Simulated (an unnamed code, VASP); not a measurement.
# SiC (Moissanite): VASP beside the unnamed code

Wanted: the spread between two codes on one cell, functional and k mesh. The cell is taken from a series of runs on this material, whose earlier steps may have relaxed, scaled, displaced or heated it; both programs get it as it stands.

Calculated with the unnamed code; plane waves, with VASP 6.6.1 beside it; PBE.

## Step 1: The structure

Symmetry: P6_3mc, No. 186, hexagonal system. The conventional cell has a = 3.076 Å, b = 3.076 Å, c = 5.048 Å, α = 90.00°, β = 90.00°, γ = 120.00°. Si has 4 C at 1.87 to 1.94 Å nearest. Nearest to C lie 4 Si at 1.87 to 1.94 Å. Farther neighbours are not listed.

## Step 2: unnamed code: dielectric response, PBE

The unnamed code runs on its default PAW (the set named soft_2) files.

The response to a field tests empty states and converges slowly with the mesh.

input.yaml

```yaml
crystal:
  lattice:
    - [3.076, 0.0, 0.0]
    - [-1.538, 2.663894142, 0.0]
    - [0.0, 0.0, 5.048]
  atoms:
    - { symbol: Si, position: [0.6666666667, 0.3333333333, 0.5] }
    - { symbol: Si, position: [0.3333333333, 0.6666666667, 0.0] }
    - { symbol: C, position: [0.6666666667, 0.3333333333, 0.885] }
    - { symbol: C, position: [0.3333333333, 0.6666666667, 0.385] }
kpoints:
  mp_grid: { grid: [8, 8, 5] }
scf:
  occupations: { method: fixed }
hamiltonian:
  xc: pbe
  pseudopotentials: { kind: paw }
dielectric:
  raman: true
```

The run is started by

```sh
dft run input.yaml --threads 4 --pin off --max-ram 8192MiB --backend cpu --events-out ev --progress --plain --runs-dir out
```

Numbers of over 12 decimals in the logs are rounded to 6 here.

What it wrote:

```text
Engine: dft, x86_64-unknown-linux-gnu
Pseudopotentials: kind: paw
Pseudopotential: Si, paw, valence charge 4, recommended cutoff 420 eV (normal), Si.paw
Pseudopotential: C, paw, valence charge 4, recommended cutoff 420 eV (normal), C.paw
Functional definition: PBE
  parameter kappa = 0.804
  parameter beta = 0.066725
  exchange = pbe_x(kappa = kappa, mu = beta*pi^2/3)
  correlation = pbe_c(beta = beta)
Crystal: 4 atoms, lattice volume = 41.364 Å³
Basis set: ecut = 420 eV, 785 PW (Γ), exchange–correlation on 48×48×72 points (8 copies of the dense FFT grid, shifted against one another)
Bands: 12, of which v1, the nominal top of the filled ones, is band 8 counted from 1 (7 counted from 0)
Symmetry: 12 space group operations
k-points: 93 of 320 (irreducible under 2 space group operations, time reversal used)
Non-local potential: Si, projectors of the file, l = 0: 2, l = 1: 2, l = 2: 2
Non-local potential: C, projectors of the file, l = 0: 2, l = 1: 2, l = 2: 1
PAW form: soft (Blöchl's): semilocal exchange-correlation on the pseudo side does not see the compensation charge
PAW one-centre angular grid: Si, 110 points (default); XC on 64 Gauss nodes
PAW one-centre angular grid: C, 110 points (default); XC on 64 Gauss nodes
Initial density: superposition of atomic densities (neutral atoms: chi_scale 0, normalization atom), corrected by the library's trained network
Initial wavefunctions: pseudopotential atomic-orbital guess
Functional: x = pbe(κ = 0.804, μ = 0.219515), c = pbe(β = 0.066725)
SCF iter   1: F=—  HF=-1774.264902 eV  |F-HF|=—  |Δ(HF+E_count)|=         —  Δρ=2.40e-3  dr2=2.54e-3  ethr=1.77e-3  ⟨swp⟩=4.4  Hψ=6456  notcnv=0  defer=181
preconditioner: auto → none  [insulator: Δε(μ)=2.555 eV  Ē_g=11.913 eV  n_scr=2 (ndim 8)  ℏωp=23.1 eV  f_vac=0.000  ε∞_Penn≈4.8]
SCF iter   2: F=—  HF=-1774.264817 eV  |F-HF|=—  |Δ(HF+E_count)|=   8.51e-5  Δρ=8.77e-4  dr2=1.88e-4  ethr=1.59e-5  ⟨swp⟩=2.4  Hψ=2780  notcnv=0  defer=185
SCF iter   3: F=—  HF=-1774.264849 eV  |F-HF|=—  |Δ(HF+E_count)|=   3.15e-5  Δρ=3.81e-4  dr2=2.46e-5  ethr=1.17e-6  ⟨swp⟩=2.0  Hψ=1671  notcnv=0  defer=169
SCF iter   4: F=—  HF=-1774.264892 eV  |F-HF|=—  |Δ(HF+E_count)|=   4.38e-5  Δρ=6.46e-5  dr2=8.23e-7  ethr=1.54e-7  ⟨swp⟩=2.4  Hψ=1797  notcnv=0  defer=2
SCF iter   5: F=—  HF=-1774.264894 eV  |F-HF|=—  |Δ(HF+E_count)|=   1.86e-6  Δρ=5.93e-6  dr2=6.76e-9  ethr=5.14e-9  ⟨swp⟩=2.1  Hψ=1859  notcnv=0
SCF iter   6: F=—  HF=-1774.264894 eV  |F-HF|=—  |Δ(HF+E_count)|=   1.47e-8  Δρ=7.11e-7  dr2=1.34e-10  ethr=4.23e-11  ⟨swp⟩=2.0  Hψ=1847  notcnv=0
SCF iter   7: F=-1774.264894 eV  HF=-1774.264894 eV  |F-HF|=7.73e-12  |Δ(HF+E_count)|=  1.80e-10  Δρ=1.18e-7  dr2=3.39e-12  ethr=1.00e-12  ⟨swp⟩=3.6  Hψ=4069  notcnv=0
SCF 1 converged in 7 iterations: F = -1774.264894 eV  dr2 = 3.39e-12
  greatest PAW one-centre occupation: 0.646 electrons in one spin orbital (limit 2), on the C atom at site 3 (counted from 0), in its partial waves of l = 0
NSCF: frozen V_eff on 5 k-points
DFPT response loops at Γ: preconditioner auto → Resta (q_TF=auto, 2.329 Å⁻¹)  ε∞=4.8 (no band partly filled); β = 1.00, the filter's whole step (`scf.mixing.beta` (0.50) is not read by the response loops at its default; to damp them type it under 1.00, their step now; it binds the ground state too); Broyden in place of MSR1
── the response to a field inside a basis, on 14×14×8 k-points: an SCF that follows is theirs, and a resumed run solves both again ──
Bands: 9, of which v1, the nominal top of the filled ones, is band 8 counted from 1 (7 counted from 0)
k-points: 224
Initial density: handed on by an earlier stage of this run
Initial wavefunctions: pseudopotential atomic-orbital guess (no wavefunctions were taken with the density)
Eigensolver: Dense (224 Hₖ)
SCF iter   1: F=—  HF=-1774.264983 eV  |F-HF|=—  |Δ(HF+E_count)|=         —  Δρ=2.64e-4  dr2=4.79e-6  ethr=1.00e-1
preconditioner: auto → none  [insulator: Δε(μ)=2.552 eV  Ē_g=10.227 eV  n_scr=2 (ndim 8)  ℏωp=23.1 eV  f_vac=0.000  ε∞_Penn≈6.1]
SCF iter   2: F=—  HF=-1774.264989 eV  |F-HF|=—  |Δ(HF+E_count)|=   5.22e-6  Δρ=1.31e-4  dr2=1.17e-6  ethr=2.99e-8
SCF iter   3: F=—  HF=-1774.264991 eV  |F-HF|=—  |Δ(HF+E_count)|=   1.98e-6  Δρ=1.90e-5  dr2=1.44e-7  ethr=7.31e-9
SCF iter   4: F=—  HF=-1774.264991 eV  |F-HF|=—  |Δ(HF+E_count)|=   3.86e-8  Δρ=2.77e-6  dr2=1.13e-9  ethr=8.97e-10
SCF iter   5: F=-1774.264991 eV  HF=-1774.264991 eV  |F-HF|=1.34e-11  |Δ(HF+E_count)|=  8.17e-10  Δρ=3.12e-7  dr2=1.61e-11  ethr=7.08e-12
SCF 1 converged in 5 iterations: F = -1774.264991 eV  dr2 = 1.61e-11
  greatest PAW one-centre occupation: 0.646 electrons in one spin orbital (limit 2), on the C atom at site 2 (counted from 0), in its partial waves of l = 0
DFPT response loops at Γ: mixed as the last ones told, above
DFPT response loops at Γ: mixed as the last ones told, above
SCF converged after 7 iterations
Free energy (F): -1774.264894 eV
Harris-Foulkes:  -1774.264894 eV  (|F-HF|=7.73e-12)
Internal energy: -1774.264894 eV  (E = F + TS)
E sigma→0 (E₀):  -1774.264894 eV
Fermi energy:    9.784123 eV
--- Per-component energies (eV) ---
  E_band       = 57.488914
  E_kinetic    = 271.768685
  E_local      = -211.054974  (includes V_loc(G=0)·N_el)
  E_nonlocal   = 103.692903
  E_hartree    = 65.209423
  E_xc         = -211.132689
  E_vxc        = -218.905093  (∫ρ·V_xc dr)
  E_paw        = -1224.177386  (= ΣΔE_a)
  E_vpaw       = -18.431496  (= ΣTr[D̂ρ^β])
  E_aug_tail   = 0.000028  (compensation charges beyond the density's cutoff)
  E_ewald      = -568.570884
  E_smearing   = -0.000000  (= −TS)
  E_closure    = 0.000000  (closes the sum)
  Σ components = -1774.264894   (vs F -1774.264894, Δ=0.00e0)
--- Band table (eV; the first three rows and the last of 93) ---
  k-point 0: bands = [... 4 lower, 8.2273, 9.5073, 9.5073, 9.7841, 14.4016, 15.7946, 16.2904, 16.2904]
  k-point 1: bands = [... 4 lower, 8.3335, 8.7103, 9.3663, 9.3663, 14.5816, 16.3595, 16.3595, 16.5982]
  k-point 2: bands = [... 4 lower, 8.6253, 8.6253, 9.0183, 9.0183, 15.1089, 15.9268, 16.6739, 16.6739]
  k-point 92: bands = [... 4 lower, 4.6323, 5.3262, 6.9920, 8.1072, 14.3846, 14.5333, 16.4641, 16.6346]
--- Dielectric response (ions clamped): 3 representative field directions + reference, inside a basis on a mesh of 1568 k-points (Σ response iterations 18) ---
  ε∞ (high-frequency dielectric tensor):
        6.867455     0.000000     0.000000
        0.000000     6.867455     0.000000
        0.000000     0.000000     7.450514
  Born effective charges Z* (e; rows j = field, columns β = displacement):
    site 0:
         2.68274   -0.00000   -0.00000
         0.00000    2.68274   -0.00000
         0.00000    0.00000    2.92590
    site 1:
         2.68274    0.00000   -0.00000
        -0.00000    2.68274   -0.00000
        -0.00000   -0.00000    2.92590
    site 2:
        -2.68274    0.00000    0.00000
         0.00000   -2.68274    0.00000
         0.00000    0.00000   -2.92590
    site 3:
        -2.68274    0.00000    0.00000
         0.00000   -2.68274   -0.00000
        -0.00000   -0.00000   -2.92590
  Z* charge neutrality: 3.930e-3 e pre-enforcement
  solved inside a basis spanned on kpoints, on 14×14×8 k-points transformed towards the longest dipole: ε∞ is read to err by 2.3e-2, Z* by 1.3e-2 e (field_mesh: kpoints solves on kpoints); Z* is corrected for what the basis lacks
  Raman tensors (in the event stream and the table raman_tensors.tsv): an entry may err by 1.3e-2 Å², one of the second-order susceptibility by 2.3e-2 pm/V (basis, points and sum rule); their sum over the sites missed zero by 6.395e-5 Å² ahead of its enforcement
```

It took 62 s on 4 threads of Intel Xeon Platinum 8559C (Emerald Rapids), shared host; peak memory 1.6 GiB.

The column dr2 measures how far the density is from self-consistency, as an energy; F and HF (Harris–Foulkes) agree once it is small.

(Continued in part 2 of 2.)

[Lines on the potential files, build, host, timing and source positions are cut from VASP's logs without a mark.]

[Logs are printed without paths, hosts, clocks, repeated set-up lines and the standing remarks that a program may print on its own settings, such as how far it seeks lower states.]

[Hosts, paths, dates, database ids (printed as entryN), source tags and the programs' standing remarks are cut or masked in the printed files.]

[VASP runs that did not converge can be left out without a line of their own.]
